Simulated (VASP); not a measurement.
# LuCd (Pm-3m) in VASP: single point with r2SCAN

Aim: the single point of LuCd with r2SCAN.

Everything below comes from runs of VASP 6.6.1. Logs are shortened: lines on timing, memory, paths and dates and some standing lists are left out, and cuts for length are marked.

## (1) The cell of the first run

It takes space group Pm-3m (No. 221, cubic). Conventional cell: a = 3.644 Å, b = 3.644 Å, c = 3.644 Å, α = 90.00°, β = 90.00°, γ = 90.00°. Lu (site symmetry m-3m) has 8 Cd at 3.16 Å and 6 Lu at 3.64 Å within 4.2 Å. Cd (site symmetry m-3m) has 8 Lu at 3.16 Å and 6 Cd at 3.64 Å within 4.2 Å.

## (2) Single point, r2SCAN

POSCAR

```
LuCd
1.0
    3.6435112846      0.0000000000      0.0000000000
    0.0000000000      3.6435112846      0.0000000000
    0.0000000000      0.0000000000      3.6435112846
Lu Cd
1 1
Direct
    0.5000000000      0.5000000000      0.5000000000
    0.0000000000      0.0000000000      0.0000000000
```

INCAR.step1

```
SYSTEM = LuCd
PREC = Accurate ; ENCUT = 660
ISMEAR = -1 ; SIGMA = 0.1
LREAL = .FALSE. ; LASPH = .TRUE.
NELM = 120 ; NBANDS = 26
GGA = PE ; ALGO = Normal
EDIFF = 1E-5 ; LWAVE = .TRUE.
LCHARG = .FALSE. ; GGA_COMPAT = .FALSE.
```

INCAR.step2

```
SYSTEM = LuCd
PREC = Accurate ; ENCUT = 660
EDIFF = 1E-6 ; ISMEAR = -1
SIGMA = 0.1 ; LREAL = .FALSE.
LASPH = .TRUE. ; NELM = 120
ALGO = Normal ; ISIF = 2
LWAVE = .FALSE. ; LCHARG = .TRUE.
METAGGA = R2SCAN ; LMIXTAU = .TRUE.
LELF = .TRUE. ; LVHAR = .TRUE.
NBANDS = 26 ; ISTART = 1
GGA_COMPAT = .FALSE.
```

KPOINTS

```
regular mesh
0
G
  10 10 10
  0 0 0
```

Potentials or basis: VASP PAW PBE potentials, release 64 (Lu, Cd).

Command:

```sh
$ cat potpaw_PBE.64/Lu/POTCAR potpaw_PBE.64/Cd/POTCAR > POTCAR
$ cp INCAR.step1 INCAR
$ mpirun -np 1 vasp_std > vasp.out
$ cp INCAR.step2 INCAR
$ mpirun -np 1 vasp_std > vasp.out
```

OUTCAR:

```text
SYSTEM = LuCd
   PREC = Accurate
   ENCUT = 660
   EDIFF = 1E-6
   ISMEAR = -1
   LREAL = .FALSE.
   LASPH = .TRUE.
   NELM = 120
   ISIF = 2
   METAGGA = R2SCAN
   ISTART = 1

 ion  position               nearest neighbor table
   1  0.500  0.500  0.500-   2 3.16   2 3.16   2 3.16   2 3.16   2 3.16   2 3.16   2 3.16   2 3.16

   2  0.000  0.000  0.000-   1 3.16   1 3.16   1 3.16   1 3.16   1 3.16   1 3.16   1 3.16   1 3.16

  LATTYP: Found a simple cubic cell.
 ALAT       =     3.6435112846

  Lattice vectors:

 A1 = (   3.6435112846,   0.0000000000,   0.0000000000)
 A2 = (   0.0000000000,   3.6435112846,   0.0000000000)
 A3 = (   0.0000000000,   0.0000000000,   3.6435112846)

Analysis of symmetry for initial positions (statically):
=====================================================================
 Subroutine PRICEL returns:
 Original cell was already a primitive cell.

 Routine SETGRP: Setting up the symmetry group for a
 simple cubic supercell.

 Subroutine GETGRP returns: Found 48 space group operations
 (whereof 48 operations were pure point group operations)
 out of a pool of 48 trial point group operations.

The static configuration has the point symmetry O_h .

Analysis of symmetry for dynamics (positions and initial velocities):
=====================================================================
 Subroutine PRICEL returns:
 Original cell was already a primitive cell.

 Routine SETGRP: Setting up the symmetry group for a
 simple cubic supercell.

 Subroutine GETGRP returns: Found 48 space group operations
 (whereof 48 operations were pure point group operations)
 out of a pool of 48 trial point group operations.

The dynamic configuration has the point symmetry O_h .

 Subroutine INISYM returns: Found 48 space group operations
 (whereof 48 operations are pure point group operations),
 and found     1 'primitive' translations

----------------------------------------------------------------------------------------

                                     Primitive cell

  volume of cell :      48.3682

  direct lattice vectors                    reciprocal lattice vectors
     3.643511285  0.000000000  0.000000000     0.274460520  0.000000000  0.000000000
     0.000000000  3.643511285  0.000000000     0.000000000  0.274460520  0.000000000
     0.000000000  0.000000000  3.643511285     0.000000000  0.000000000  0.274460520

  length of vectors
     3.643511285  3.643511285  3.643511285     0.274460520  0.274460520  0.274460520

  position of ions in fractional coordinates (direct lattice)
     0.500000000  0.500000000  0.500000000
     0.000000000  0.000000000  0.000000000

  ion indices of the primitive-cell ions
   primitive index   ion index
                 1           1
                 2           2

----------------------------------------------------------------------------------------

 KPOINTS: regular mesh

Automatic generation of k-mesh.
 Grid dimensions read from file:
 generate k-points for:   10   10   10

 Generating k-lattice:

  Cartesian coordinates                     Fractional coordinates (reciprocal lattice)
     0.027446052  0.000000000  0.000000000     0.100000000  0.000000000  0.000000000
     0.000000000  0.027446052  0.000000000     0.000000000  0.100000000  0.000000000
     0.000000000  0.000000000  0.027446052     0.000000000  0.000000000  0.100000000

  Length of vectors
     0.027446052  0.027446052  0.027446052

  Shift w.r.t. Gamma in fractional coordinates (k-lattice)
     0.000000000  0.000000000  0.000000000

 Subroutine IBZKPT returns following result:
 ===========================================

 Found     56 irreducible k-points:

 Following reciprocal coordinates:
            Coordinates               Weight
  0.000000  0.000000  0.000000      1.000000
  0.100000  0.000000  0.000000      6.000000
  0.200000  0.000000  0.000000      6.000000
  0.300000  0.000000  0.000000      6.000000
  0.400000  0.000000  0.000000      6.000000
  0.500000  0.000000  0.000000      3.000000
[... 16 lines left out ...]
  0.200000  0.100000  0.100000     24.000000
  0.300000  0.100000  0.100000     24.000000
 [... further k-points ...]
   k-points           NKPTS =     56   k-points in BZ     NKDIM =     56   number of bands    NBANDS=     26
   number of dos      NEDOS =    301   number of ions     NIONS =      2
   total plane-waves  NPLWV =  32768
   dimension x,y,z NGX =    32 NGY =   32 NGZ =   32
   dimension x,y,z NGXF=    64 NGYF=   64 NGZF=   64
   ions per type =               1   1
   NGX,Y,Z   is equivalent  to a cutoff of  14.60, 14.60, 14.60 a.u.
   NGXF,Y,Z  is equivalent  to a cutoff of  29.20, 29.20, 29.20 a.u.
 SYSTEM =  LuCd
   PREC   = accura    normal or accurate (medium, high low for compatibility)
   ISTART =      1    job   : 0-new  1-cont  2-samecut
   ICHARG =      0    charge: 1-file 2-atom 10-const
   ISPIN  =      1    spin polarized calculation?
   LNONCOLLINEAR =      F non collinear calculations
   LSORBIT =      F    spin-orbit coupling
   LASPH  =      T    aspherical Exc in radial PAW
   ENCUT  =  660.0 eV  48.51 Ry    6.96 a.u.   7.63  7.63  7.63*2*pi/ulx,y,z
   NELM   =    120;   NELMIN=  2; NELMDL=  0     # of ELM steps
   EDIFF  = 0.1E-05   stopping-criterion for ELM
   LREAL  =      F    real-space projection
   EDIFFG = 0.1E-04   stopping-criterion for IOM
   NSW    =      0    number of steps for IOM
   IBRION =     -1    ionic relax: 0-MD 1-quasi-New 2-CG
   NFREE  =      0    steps in history (QN), initial steepest desc. (CG)
   ISIF   =      2    stress and relaxation
   ISYM   =      2    0-nonsym 1-usesym 2-fastsym
   POTIM  = 0.5000    time-step for ionic-motion
   TEBEG  =    0.0;   TEEND  =   0.0 temperature during run
   PSTRESS=    0.0 pullay stress
   NELECT =      37.0000    total number of electrons
   NUPDOWN=      -1.0000    fix difference up-down
   EMIN   =  10.00;   EMAX   =-10.00  energy-range for DOS
   EFERMI =   0.00;   METHOD = LEGACY
   ISMEAR =    -1;   SIGMA  =   0.10  broadening in eV -4-tet -1-fermi 0-gaus
   EFERMI_NEDOS =   21; number of points for ismear=-14 and -15
   IALGO  =     38    algorithm
   IMIX   =      4    mixing-type and parameters
     AMIX     =   0.40;   BMIX     =  1.00
     AMIX_MAG =   1.60;   BMIX_MAG =  1.00
  volume/ion in A,a.u.               =      24.18       163.20
  Fermi-wavevector in a.u.,A,eV,Ry     =   1.497230  2.829355 30.500162  2.241699
  Thomas-Fermi vector in A             =   2.609145
   LORBIT       =      0    0 simple, 1 ext, 2 COOP (PROOUT), +10 PAW based schemes
   METAGGA = R2SCAN    functional components
   LHFCALC =     F    Hartree Fock is set to
   AEXX    =    0.0000 exact exchange contribution
   IVDW    =     0    specifies the selected vdW correction
   LEPSILON=     F    determine dielectric tensor
   LRPA    =     F    only Hartree local field effects (RPA)
 non-spin polarized calculation
  energy-cutoff  :      660.00
  volume of cell :       48.37
 maximum number of plane-waves:      1888
 NGX is ok and might be reduce to    32
   NGX = 15   NGY = 15   NGZ = 15

 number of electron      36.9999996 magnetization

 Free energy of the ion-electron system (eV)
  ---------------------------------------------------
  ext. energy  EPLUGINS =         0.00000000
  ---------------------------------------------------
  free energy    TOTEN  =       -58.86516381 eV

  energy without entropy =      -58.82415795  energy(sigma->0) =      -58.84466088

 E-fermi :   2.8289     XC(G=0): -12.0301

 val. band max:        2.8176171068   @ k =   0.5000   0.5000   0.0000
 cond. band min:       2.8317407467   @ k =   0.2000   0.2000   0.2000
 fundamental gap:      0.0141236399
 Fermi energy:         2.8289151839

 k-point     1 :       0.0000    0.0000    0.0000
  band No.  band energies     occupation
      1     -55.7134      2.00000
      2     -25.6406      2.00000
      3     -25.6406      2.00000
      4     -25.6406      2.00000
      5      -6.4908      2.00000
      6      -6.4908      2.00000
[... 18 lines left out ...]
     25       7.5966      0.00000
     26      11.9540      0.00000

 k-point     2 :       0.1000    0.0000    0.0000
  band No.  band energies     occupation
      1     -55.7129      2.00000
      2     -25.6566      2.00000
      3     -25.6394      2.00000
      4     -25.6394      2.00000
      5      -6.4832      2.00000
      6      -6.4572      2.00000
[... 18 lines left out ...]
     25       8.6798      0.00000
     26      12.5794      0.00000

 k-point     3 :       0.2000    0.0000    0.0000
  band No.  band energies     occupation
      1     -55.7116      2.00000
      2     -25.6982      2.00000
      3     -25.6362      2.00000
      4     -25.6362      2.00000
      5      -6.4634      2.00000
      6      -6.3713      2.00000
[... 18 lines left out ...]
     25       9.9176      0.00000
     26      13.3661      0.00000

 k-point     4 :       0.3000    0.0000    0.0000
  band No.  band energies     occupation
      1     -55.7101      2.00000
      2     -25.7491      2.00000
      3     -25.6323      2.00000
      4     -25.6323      2.00000
      5      -6.4387      2.00000
      6      -6.2683      2.00000
[... 18 lines left out ...]
     25      11.2370      0.00000
     26      12.4710      0.00000
[... 496 lines left out ...]
      1     -55.7119      2.00000
      2     -25.6559      2.00000
      3     -25.6530      2.00000
      4     -25.6530      2.00000
      5      -6.4293      2.00000
      6      -6.4293      2.00000
[... 18 lines left out ...]
     25       8.8587      0.00000
     26      14.0216      0.00000

 k-point    23 :       0.2000    0.1000    0.1000
  band No.  band energies     occupation
      1     -55.7107      2.00000
      2     -25.6952      2.00000
      3     -25.6511      2.00000
      4     -25.6497      2.00000
      5      -6.4126      2.00000
      6      -6.3415      2.00000
[... 18 lines left out ...]
     25       9.9022      0.00000
     26      13.9157      0.00000

 k-point    24 :       0.3000    0.1000    0.1000
  band No.  band energies     occupation
      1     -55.7092      2.00000
      2     -25.7454      2.00000
      3     -25.6465      2.00000
      4     -25.6457      2.00000
      5      -6.3916      2.00000
      6      -6.2384      2.00000
[... 18 lines left out ...]
     25      11.1071      0.00000
     26      13.0721      0.00000

 [... further k-points ...]

------------------------ aborting loop because EDIFF is reached ----------------------------------------

  FORCE on cell =-STRESS in cart. coord.  units (eV):
  Direction    XX          YY          ZZ          XY          YZ          ZX
  --------------------------------------------------------------------------------------
  -------------------------------------------------------------------------------------
  Total        0.0687665      0.0687665      0.0687665      0.0000000     -0.0000000      0.0000000
  in kB        2.2778621      2.2778621      2.2778621      0.0000000     -0.0000000      0.0000000
  external PRESSURE =       2.2778621 kB  Pullay stress =       0.0000000 kB

 VOLUME and BASIS-vectors are now :
 -----------------------------------------------------------------------------
  energy-cutoff  :      660.00
  volume of cell :       48.37
      direct lattice vectors                 reciprocal lattice vectors
     3.643511285  0.000000000  0.000000000     0.274460520  0.000000000  0.000000000
     0.000000000  3.643511285  0.000000000     0.000000000  0.274460520  0.000000000
     0.000000000  0.000000000  3.643511285     0.000000000  0.000000000  0.274460520

 POSITION                                       TOTAL-FORCE (eV/Angst)
 -----------------------------------------------------------------------------------
      1.82176      1.82176      1.82176         0.000000      0.000000      0.000000
      0.00000      0.00000      0.00000         0.000000      0.000000      0.000000
 -----------------------------------------------------------------------------------
    total drift:                                0.000000      0.000000     -0.000000

  FREE ENERGIE OF THE ION-ELECTRON SYSTEM (eV)
  ---------------------------------------------------
  free  energy   TOTEN  =       -58.8651638145 eV

  energy  without entropy=      -58.8241579494  energy(sigma->0) =      -58.84466088
```

Run time: 3.5 min. Hardware: 1 thread of Intel Xeon 8481C, shared host; peak memory 0.27 GiB.

Results:

```yaml
Free_energy: -58.8652 eV
Pressure: 0.2 GPa
Band_gap_on_the_k_mesh: zero (an odd number of electrons rules out a gap without spin polarisation)
```

Caveat: the PAW data sets were made with another functional, which shifts forces and pressure a little; spin-orbit coupling is left out, which moves the levels of the heavy elements.
